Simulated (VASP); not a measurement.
# Ba2YFe3O8 (P4/mmm) in VASP: single point with PBEsol+U

Aim: the single point of Ba2YFe3O8 with PBEsol+U.

Program: VASP 6.6.1. These are calculated values, not measurements. Logs are shortened: lines on timing, memory, paths and dates and some standing lists are left out, and cuts for length are marked.

## 1. The cell of the first run

Symmetry: P4/mmm, No. 123, tetragonal system. The conventional cell has a = 3.969 Å, b = 3.969 Å, c = 12.093 Å, α = 90.00°, β = 90.00°, γ = 90.00°. Within 3.7 Å of Ba (site symmetry 4mm) lie 12 O at 2.79 to 3.33 Å and 8 Fe at 3.43 to 3.53 Å. Within 3.2 Å of Y (site symmetry 4/mmm) lie 8 O at 2.43 Å. Within 2.5 Å of Fe (site symmetry 4mm) lie 5 O at 1.87 to 2.06 Å. Fe (site symmetry 4/mmm) has 6 O at 1.98 to 2.23 Å within 2.6 Å. Within 2.7 Å of O (site symmetry 2mm) lie 2 Fe at 2.06 Å and 2 Y at 2.43 Å. Within 2.6 Å of O (site symmetry mmm) lie 2 Fe at 1.98 Å. Within 2.5 Å of O (site symmetry 4mm) lie 2 Fe at 1.87 to 2.23 Å.

## 2. Single point, PBEsol+U, collinear spin, ferrimagnetic start

Input file INCAR:

```
ALGO     = Normal         # electronic algorithm
EDIFF    = 1E-6           # SCF threshold, eV
ENCUT    = 520            # plane-wave cutoff, eV
GGA      = PS             # functional
ISIF     = 2              # what is computed and relaxed
ISMEAR   = -1             # smearing method
ISPIN    = 2              # spin polarisation
KPAR     = 4            
LASPH    = T              # aspherical terms in the spheres
LCHARG   = F              # write CHGCAR
LDAU     = T              # DFT+U
LDAUJ    = 0 0 0 0      
LDAUL    = -1 -1 2 -1     # shell
LDAUPRINT= 1            
LDAUTYPE = 2            
LDAUU    = 0 0 6.3 0      # U, eV
LMAXMIX  = 4              # l up to which the mixer works
LORBIT   = 11             # projections on sites
LREAL    = F              # projectors in reciprocal space
LWAVE    = F              # write WAVECAR
MAGMOM   = 0 0 0 4.14 -4.3 4.14 0.2 0.2 -0.18 0.14 0.2 0.2 0.14 -0.18 # initial moments
NBANDS   = 68             # bands
NELM     = 150            # most SCF steps
PREC     = Accurate       # precision mode
SIGMA    = 0.02           # smearing width, eV
```

Input file KPOINTS:

```
k-points
0
Gamma
  8 8 4
```

Input file POSCAR:

```
Ba2YFe3O8
1.0
    3.9685430000      0.0000000000      0.0000000000
    0.0000000000      3.9685430000      0.0000000000
    0.0000000000      0.0000000000     12.0929680000
Ba Y Fe O
2 1 3 8
Direct
    0.5000000000      0.5000000000      0.1623990000
    0.5000000000      0.5000000000      0.8376010000
    0.5000000000      0.5000000000      0.5000000000
    0.0000000000      0.0000000000      0.3395090000
    0.0000000000      0.0000000000      0.0000000000
    0.0000000000      0.0000000000      0.6604910000
    0.0000000000      0.5000000000      0.3837220000
    0.5000000000      0.0000000000      0.3837220000
    0.5000000000      0.0000000000      0.0000000000
    0.0000000000      0.0000000000      0.1846420000
    0.0000000000      0.5000000000      0.6162780000
    0.5000000000      0.0000000000      0.6162780000
    0.0000000000      0.0000000000      0.8153580000
    0.0000000000      0.5000000000      0.0000000000
```

Potentials or basis: VASP PAW PBE potentials, release 64 (Ba_sv, Y_sv, Fe, O).

The run is started by

```sh
> cat potpaw_PBE.64/Ba_sv/POTCAR potpaw_PBE.64/Y_sv/POTCAR potpaw_PBE.64/Fe/POTCAR potpaw_PBE.64/O/POTCAR > POTCAR
> mpirun -np 4 vasp_std > vasp.out
```

OUTCAR:

```text
EDIFF = 1E-6
   ENCUT = 520
   GGA = PS
   ISIF = 2
   ISMEAR = -1
   ISPIN = 2
   LASPH = T
   LORBIT = 11
   LREAL = F
   NELM = 150
   PREC = Accurate

 ion  position               nearest neighbor table
   1  0.500  0.500  0.162-   9 2.79  14 2.79   9 2.79  14 2.79  10 2.82  10 2.82  10 2.82  10 2.82
                             7 3.33   8 3.33   8 3.33   7 3.33   5 3.43   5 3.43   5 3.43   5 3.43
   2  0.500  0.500  0.838-   9 2.79  14 2.79   9 2.79  14 2.79  13 2.82  13 2.82  13 2.82  13 2.82
                            11 3.33  11 3.33  12 3.33  12 3.33   5 3.43   5 3.43   5 3.43   5 3.43
   3  0.500  0.500  0.500-   7 2.43   8 2.43  11 2.43  12 2.43   8 2.43  12 2.43   7 2.43  11 2.43
                             4 3.41   6 3.41   4 3.41   6 3.41   4 3.41   6 3.41   4 3.41   6 3.41
   4  0.000  0.000  0.340-  10 1.87   8 2.06   7 2.06   7 2.06   8 2.06   3 3.41   3 3.41   3 3.41
                             3 3.41   1 3.53   1 3.53   1 3.53   1 3.53
   5  0.000  0.000  0.000-   9 1.98  14 1.98  14 1.98   9 1.98  13 2.23  10 2.23   1 3.43   2 3.43
                             1 3.43   1 3.43   2 3.43   2 3.43   1 3.43   2 3.43
   6  0.000  0.000  0.660-  13 1.87  12 2.06  11 2.06  11 2.06  12 2.06   3 3.41   3 3.41   3 3.41
                             3 3.41   2 3.53   2 3.53   2 3.53   2 3.53
   7  0.000  0.500  0.384-   4 2.06   4 2.06   3 2.43   3 2.43   1 3.33   1 3.33
   8  0.500  0.000  0.384-   4 2.06   4 2.06   3 2.43   3 2.43   1 3.33   1 3.33
   9  0.500  0.000  0.000-   5 1.98   5 1.98   1 2.79   1 2.79   2 2.79   2 2.79
  10  0.000  0.000  0.185-   4 1.87   5 2.23   1 2.82   1 2.82   1 2.82   1 2.82
  11  0.000  0.500  0.616-   6 2.06   6 2.06   3 2.43   3 2.43   2 3.33   2 3.33
  12  0.500  0.000  0.616-   6 2.06   6 2.06   3 2.43   3 2.43   2 3.33   2 3.33
  13  0.000  0.000  0.815-   6 1.87   5 2.23   2 2.82   2 2.82   2 2.82   2 2.82
  14  0.000  0.500  0.000-   5 1.98   5 1.98   1 2.79   2 2.79   1 2.79   2 2.79

  LATTYP: Found a simple tetragonal cell.
 ALAT       =     3.9685430000
 C/A-ratio  =     3.0472059897

  Lattice vectors:

 A1 = (   3.9685430000,   0.0000000000,   0.0000000000)
 A2 = (   0.0000000000,   3.9685430000,   0.0000000000)
 A3 = (   0.0000000000,   0.0000000000,  12.0929680000)

Analysis of symmetry for initial positions (statically):
=====================================================================
 Subroutine PRICEL returns:
 Original cell was already a primitive cell.

 Routine SETGRP: Setting up the symmetry group for a
 simple tetragonal supercell.

 Subroutine GETGRP returns: Found 16 space group operations
 (whereof 16 operations were pure point group operations)
 out of a pool of 16 trial point group operations.

The static configuration has the point symmetry D_4h.

Analysis of symmetry for dynamics (positions and initial velocities):
=====================================================================
 Subroutine PRICEL returns:
 Original cell was already a primitive cell.

 Routine SETGRP: Setting up the symmetry group for a
 simple tetragonal supercell.

 Subroutine GETGRP returns: Found 16 space group operations
 (whereof 16 operations were pure point group operations)
 out of a pool of 16 trial point group operations.

The dynamic configuration has the point symmetry D_4h.

Analysis of structural, dynamic, and magnetic symmetry:
=====================================================================
 Subroutine PRICEL returns:
 Original cell was already a primitive cell.

 Routine SETGRP: Setting up the symmetry group for a
 simple tetragonal supercell.

 Subroutine GETGRP returns: Found 16 space group operations
 (whereof 16 operations were pure point group operations)
 out of a pool of 16 trial point group operations.

The overall configuration has the point symmetry D_4h.

 Subroutine INISYM returns: Found 16 space group operations
 (whereof 16 operations are pure point group operations),
 and found     1 'primitive' translations

[... 163 lines left out ...]

spin component  1
[... 83 lines left out ...]
  o =  0.0612  v =  0.0000  0.0000  0.0000  0.0000  0.0000  1.0000  0.0000  0.0000  0.0000  0.0000      0.0000  0.0000  0.0000  0.0000  0.0000  0.0000  0.0000  0.0000  0.0000  0.0000
  o =  0.1138  v =  0.0000  0.0000  0.0000  0.0000  0.0000  0.0000 -0.8734 -0.0000 -0.4871  0.0000      0.0000  0.0000  0.0000  0.0000  0.0000  0.0000  0.0000  0.0000  0.0000  0.0000
  o =  0.1138  v =  0.0000  0.0000  0.0000  0.0000  0.0000  0.0000 -0.4871  0.0000  0.8734  0.0000      0.0000  0.0000  0.0000  0.0000  0.0000  0.0000  0.0000  0.0000  0.0000  0.0000
  o =  0.2206  v =  0.0000  0.0000  0.0000  0.0000  0.0000  0.0000 -0.0000 -0.0000  0.0000 -1.0000      0.0000  0.0000  0.0000  0.0000  0.0000  0.0000  0.0000  0.0000  0.0000  0.0000
  o =  0.2680  v =  0.0000  0.0000  0.0000  0.0000  0.0000  0.0000 -0.0000 -1.0000 -0.0000  0.0000      0.0000  0.0000  0.0000  0.0000  0.0000  0.0000  0.0000  0.0000  0.0000  0.0000
  o =  0.9863  v =  1.0000  0.0000  0.0000  0.0000  0.0000  0.0000  0.0000  0.0000  0.0000  0.0000      0.0000  0.0000  0.0000  0.0000  0.0000  0.0000  0.0000  0.0000  0.0000  0.0000
  o =  1.0002  v =  0.0000  0.9497 -0.0000  0.3132 -0.0000  0.0000  0.0000  0.0000  0.0000  0.0000      0.0000  0.0000  0.0000  0.0000  0.0000  0.0000  0.0000  0.0000  0.0000  0.0000
  o =  1.0002  v =  0.0000  0.3132  0.0000 -0.9497 -0.0000  0.0000  0.0000  0.0000  0.0000  0.0000      0.0000  0.0000  0.0000  0.0000  0.0000  0.0000  0.0000  0.0000  0.0000  0.0000
  o =  1.0310  v =  0.0000  0.0000  1.0000  0.0000 -0.0000  0.0000  0.0000  0.0000  0.0000  0.0000      0.0000  0.0000  0.0000  0.0000  0.0000  0.0000  0.0000  0.0000  0.0000  0.0000
  o =  1.0617  v =  0.0000 -0.0000 -0.0000  0.0000 -1.0000  0.0000  0.0000  0.0000  0.0000  0.0000      0.0000  0.0000  0.0000  0.0000  0.0000  0.0000  0.0000  0.0000  0.0000  0.0000

 number of electron     102.9999996 magnetization       4.9999407

 Free energy of the ion-electron system (eV)
  ---------------------------------------------------
  ext. energy  EPLUGINS =         0.00000000
  ---------------------------------------------------
  free energy    TOTEN  =      -102.15119057 eV

  energy without entropy =     -102.15084365  energy(sigma->0) =     -102.15101711

 E-fermi :   3.6159     XC(G=0): -11.0568

 val. band max:        3.5959790000   @ k =   0.5000   0.5000   0.2500
 cond. band min:       3.6281007049   @ k =   0.5000   0.5000   0.5000
 fundamental gap:      0.0321217048
 Fermi energy:         3.6159183783

 spin component 1

 k-point     1 :       0.0000    0.0000    0.0000
  band No.  band energies     occupation
      1     -38.0140      1.00000
      2     -22.5626      1.00000
      3     -22.5012      1.00000
      4     -18.3881      1.00000
      5     -18.0193      1.00000
      6     -18.0193      1.00000
[... 3161 lines left out ...]
     62       8.9308      0.00000
     63       9.2049      0.00000

 [... further k-points ...]

 [bands above 63 left out]

------------------------ aborting loop because EDIFF is reached ----------------------------------------

  FORCE on cell =-STRESS in cart. coord.  units (eV):
  Direction    XX          YY          ZZ          XY          YZ          ZX
  --------------------------------------------------------------------------------------
  -------------------------------------------------------------------------------------
  Total       -9.5284886     -9.5284886     -9.6003831      0.0000000      0.0000000     -0.0000000
  in kB      -80.1566424    -80.1566424    -80.7614419      0.0000000      0.0000000     -0.0000000
  external PRESSURE =     -80.3582423 kB  Pullay stress =       0.0000000 kB

 VOLUME and BASIS-vectors are now :
 -----------------------------------------------------------------------------
  energy-cutoff  :      520.00
  volume of cell :      190.46
      direct lattice vectors                 reciprocal lattice vectors
     3.968543000  0.000000000  0.000000000     0.251981647  0.000000000  0.000000000
     0.000000000  3.968543000  0.000000000     0.000000000  0.251981647  0.000000000
     0.000000000  0.000000000 12.092968000     0.000000000  0.000000000  0.082692686

 POSITION                                       TOTAL-FORCE (eV/Angst)
 -----------------------------------------------------------------------------------
      1.98427      1.98427      1.96389         0.000000      0.000000     -0.196396
      1.98427      1.98427     10.12908         0.000000     -0.000000      0.196396
      1.98427      1.98427      6.04648         0.000000      0.000000      0.000000
      0.00000      0.00000      4.10567         0.000000      0.000000     -0.207746
      0.00000      0.00000      0.00000         0.000000      0.000000      0.000000
      0.00000      0.00000      7.98730        -0.000000      0.000000      0.207746
      0.00000      1.98427      4.64034        -0.000000      0.000000     -0.029194
      1.98427      0.00000      4.64034        -0.000000     -0.000000     -0.029194
      1.98427      0.00000      0.00000         0.000000      0.000000      0.000000
      0.00000      0.00000      2.23287         0.000000      0.000000      0.381988
      0.00000      1.98427      7.45263         0.000000      0.000000      0.029194
      1.98427      0.00000      7.45263         0.000000      0.000000      0.029194
      0.00000      0.00000      9.86010         0.000000      0.000000     -0.381988
      0.00000      1.98427      0.00000         0.000000      0.000000      0.000000
 -----------------------------------------------------------------------------------
    total drift:                                0.000000      0.000000      0.000000

  FREE ENERGIE OF THE ION-ELECTRON SYSTEM (eV)
  ---------------------------------------------------
  free  energy   TOTEN  =      -102.1511905732 eV

  energy  without entropy=     -102.1508436523  energy(sigma->0) =     -102.15101711

 total charge

# of ion       s       p       d       f       tot
--------------------------------------------------
    1        2.003   5.614   0.320   0.000   7.938
    2        2.003   5.614   0.320   0.000   7.938
    3        2.160   6.392   0.849   0.119   9.520
    4        0.388   0.527   5.829   0.000   6.744
    5        0.381   0.539   5.793   0.000   6.714
    6        0.388   0.527   5.829   0.000   6.744
    7        1.549   3.431   0.000   0.000   4.980
    8        1.549   3.431   0.000   0.000   4.980
    9        1.550   3.447   0.000   0.000   4.997
   10        1.555   3.414   0.000   0.000   4.969
   11        1.549   3.431   0.000   0.000   4.980
   12        1.549   3.431   0.000   0.000   4.980
   13        1.555   3.414   0.000   0.000   4.969
   14        1.550   3.447   0.000   0.000   4.997
--------------------------------------------------
tot         19.731  46.659  18.939   0.119  85.448

 magnetization (x)

# of ion       s       p       d       f       tot
--------------------------------------------------
    1       -0.000  -0.001  -0.000   0.000  -0.001
    2       -0.000  -0.001  -0.000   0.000  -0.001
    3        0.003   0.006   0.001   0.002   0.013
    4        0.023   0.050   4.293   0.000   4.366
    5       -0.031  -0.032  -4.368   0.000  -4.431
    6        0.023   0.050   4.293   0.000   4.366
    7        0.009   0.148   0.000   0.000   0.156
    8        0.009   0.148   0.000   0.000   0.156
    9       -0.009  -0.160   0.000   0.000  -0.169
   10        0.000   0.142   0.000   0.000   0.142
   11        0.009   0.148   0.000   0.000   0.156
   12        0.009   0.148   0.000   0.000   0.156
   13        0.000   0.142   0.000   0.000   0.142
   14       -0.009  -0.160   0.000   0.000  -0.169
--------------------------------------------------
tot          0.034   0.627   4.219   0.002   4.883
```

Run time: 5.8 min. Hardware: 4 MPI ranks of Intel Xeon 6975P-C (Granite Rapids), shared host; peak memory 0.96 GiB.

Results:

| Property | Result |
| --- | --- |
| Free energy | -102.1512 eV |
| Pressure | -8.0 GPa |
| Largest force | 0.382 eV/Å |
| Band gap on the k mesh | zero (filled and empty bands touch) |
| Net moment | 5.00 μB per cell |
| Site moments | Ba -0.00; Y +0.01; Fe +4.37, -4.43; O +0.16, -0.17, +0.14 μB |
| Valence electrons inside the program's atomic spheres | Ba 7.94; Y 9.52; Fe 6.74, 6.71; O 4.98, 5.00, 4.97 |

Forces on the atoms (eV/Å):
```
Ba   0.000  0.000 -0.196
Ba   0.000  0.000  0.196
Y    0.000  0.000  0.000
Fe   0.000  0.000 -0.208
Fe   0.000  0.000  0.000
Fe   0.000  0.000  0.208
O    0.000  0.000 -0.029
O    0.000  0.000 -0.029
O    0.000  0.000  0.000
O    0.000  0.000  0.382
O    0.000  0.000  0.029
O    0.000  0.000  0.029
O    0.000  0.000 -0.382
O    0.000  0.000  0.000
```

Levels at points of the mesh, in eV from the Fermi level:
Spin up:
```csv
k point,band 51,band 52,band 53,band 54,band 55,band 56,band 57,band 58
"(0.00, 0.00, 0.00)",-1.75,-1.23,-0.96,-0.96,1.35,1.48,1.53,1.53
"(0.50, 0.00, 0.00)",-2.11,-1.88,-1.53,-1.48,1.62,1.82,2.49,2.52
"(0.50, 0.50, 0.00)",-1.45,-1.07,-0.95,-0.37,2.20,2.58,2.58,2.80
"(0.00, 0.00, 0.50)",-1.82,-1.62,-0.96,-0.96,1.35,1.48,1.53,1.53
"(0.50, 0.00, 0.50)",-2.06,-1.82,-1.58,-1.54,1.62,1.83,2.48,2.52
"(0.50, 0.50, 0.50)",-1.45,-1.07,-0.95,-0.37,2.41,2.58,2.58,2.81
```
Spin down:
```tsv
k point	band 47	band 48	band 49	band 50	band 51	band 52
(0.00, 0.00, 0.00)	-1.79	-1.28	-1.28	1.12	1.24	1.53
(0.50, 0.00, 0.00)	-1.88	-1.87	-1.36	0.97	1.54	1.71
(0.50, 0.50, 0.00)	-1.21	-0.67	0.01	0.04	1.22	1.63
(0.00, 0.00, 0.50)	-1.79	-1.28	-1.28	1.12	1.24	1.53
(0.50, 0.00, 0.50)	-1.85	-1.79	-1.47	0.92	1.59	1.68
(0.50, 0.50, 0.50)	-1.21	-0.67	-0.07	0.01	1.36	1.67
```

Eigenvalues of the final occupation matrices:
| site | spin | trace | eigenvalues |
| --- | --- | --- | --- |
| site 4 d | 1 | 5.08 | 0.99 1.00 1.00 1.03 1.06 |
| site 4 d | 2 | 0.78 | 0.06 0.11 0.11 0.22 0.27 |
| site 5 d | 1 | 0.72 | 0.08 0.08 0.10 0.18 0.28 |
| site 5 d | 2 | 5.10 | 0.99 0.99 1.00 1.02 1.11 |
| site 6 d | 1 | 5.08 | 0.99 1.00 1.00 1.03 1.06 |
| site 6 d | 2 | 0.78 | 0.06 0.11 0.11 0.22 0.27 |

Caveat: the PAW data sets were made with another functional, which shifts forces and pressure a little; spin-orbit coupling is left out, which moves the levels of the heavy elements.
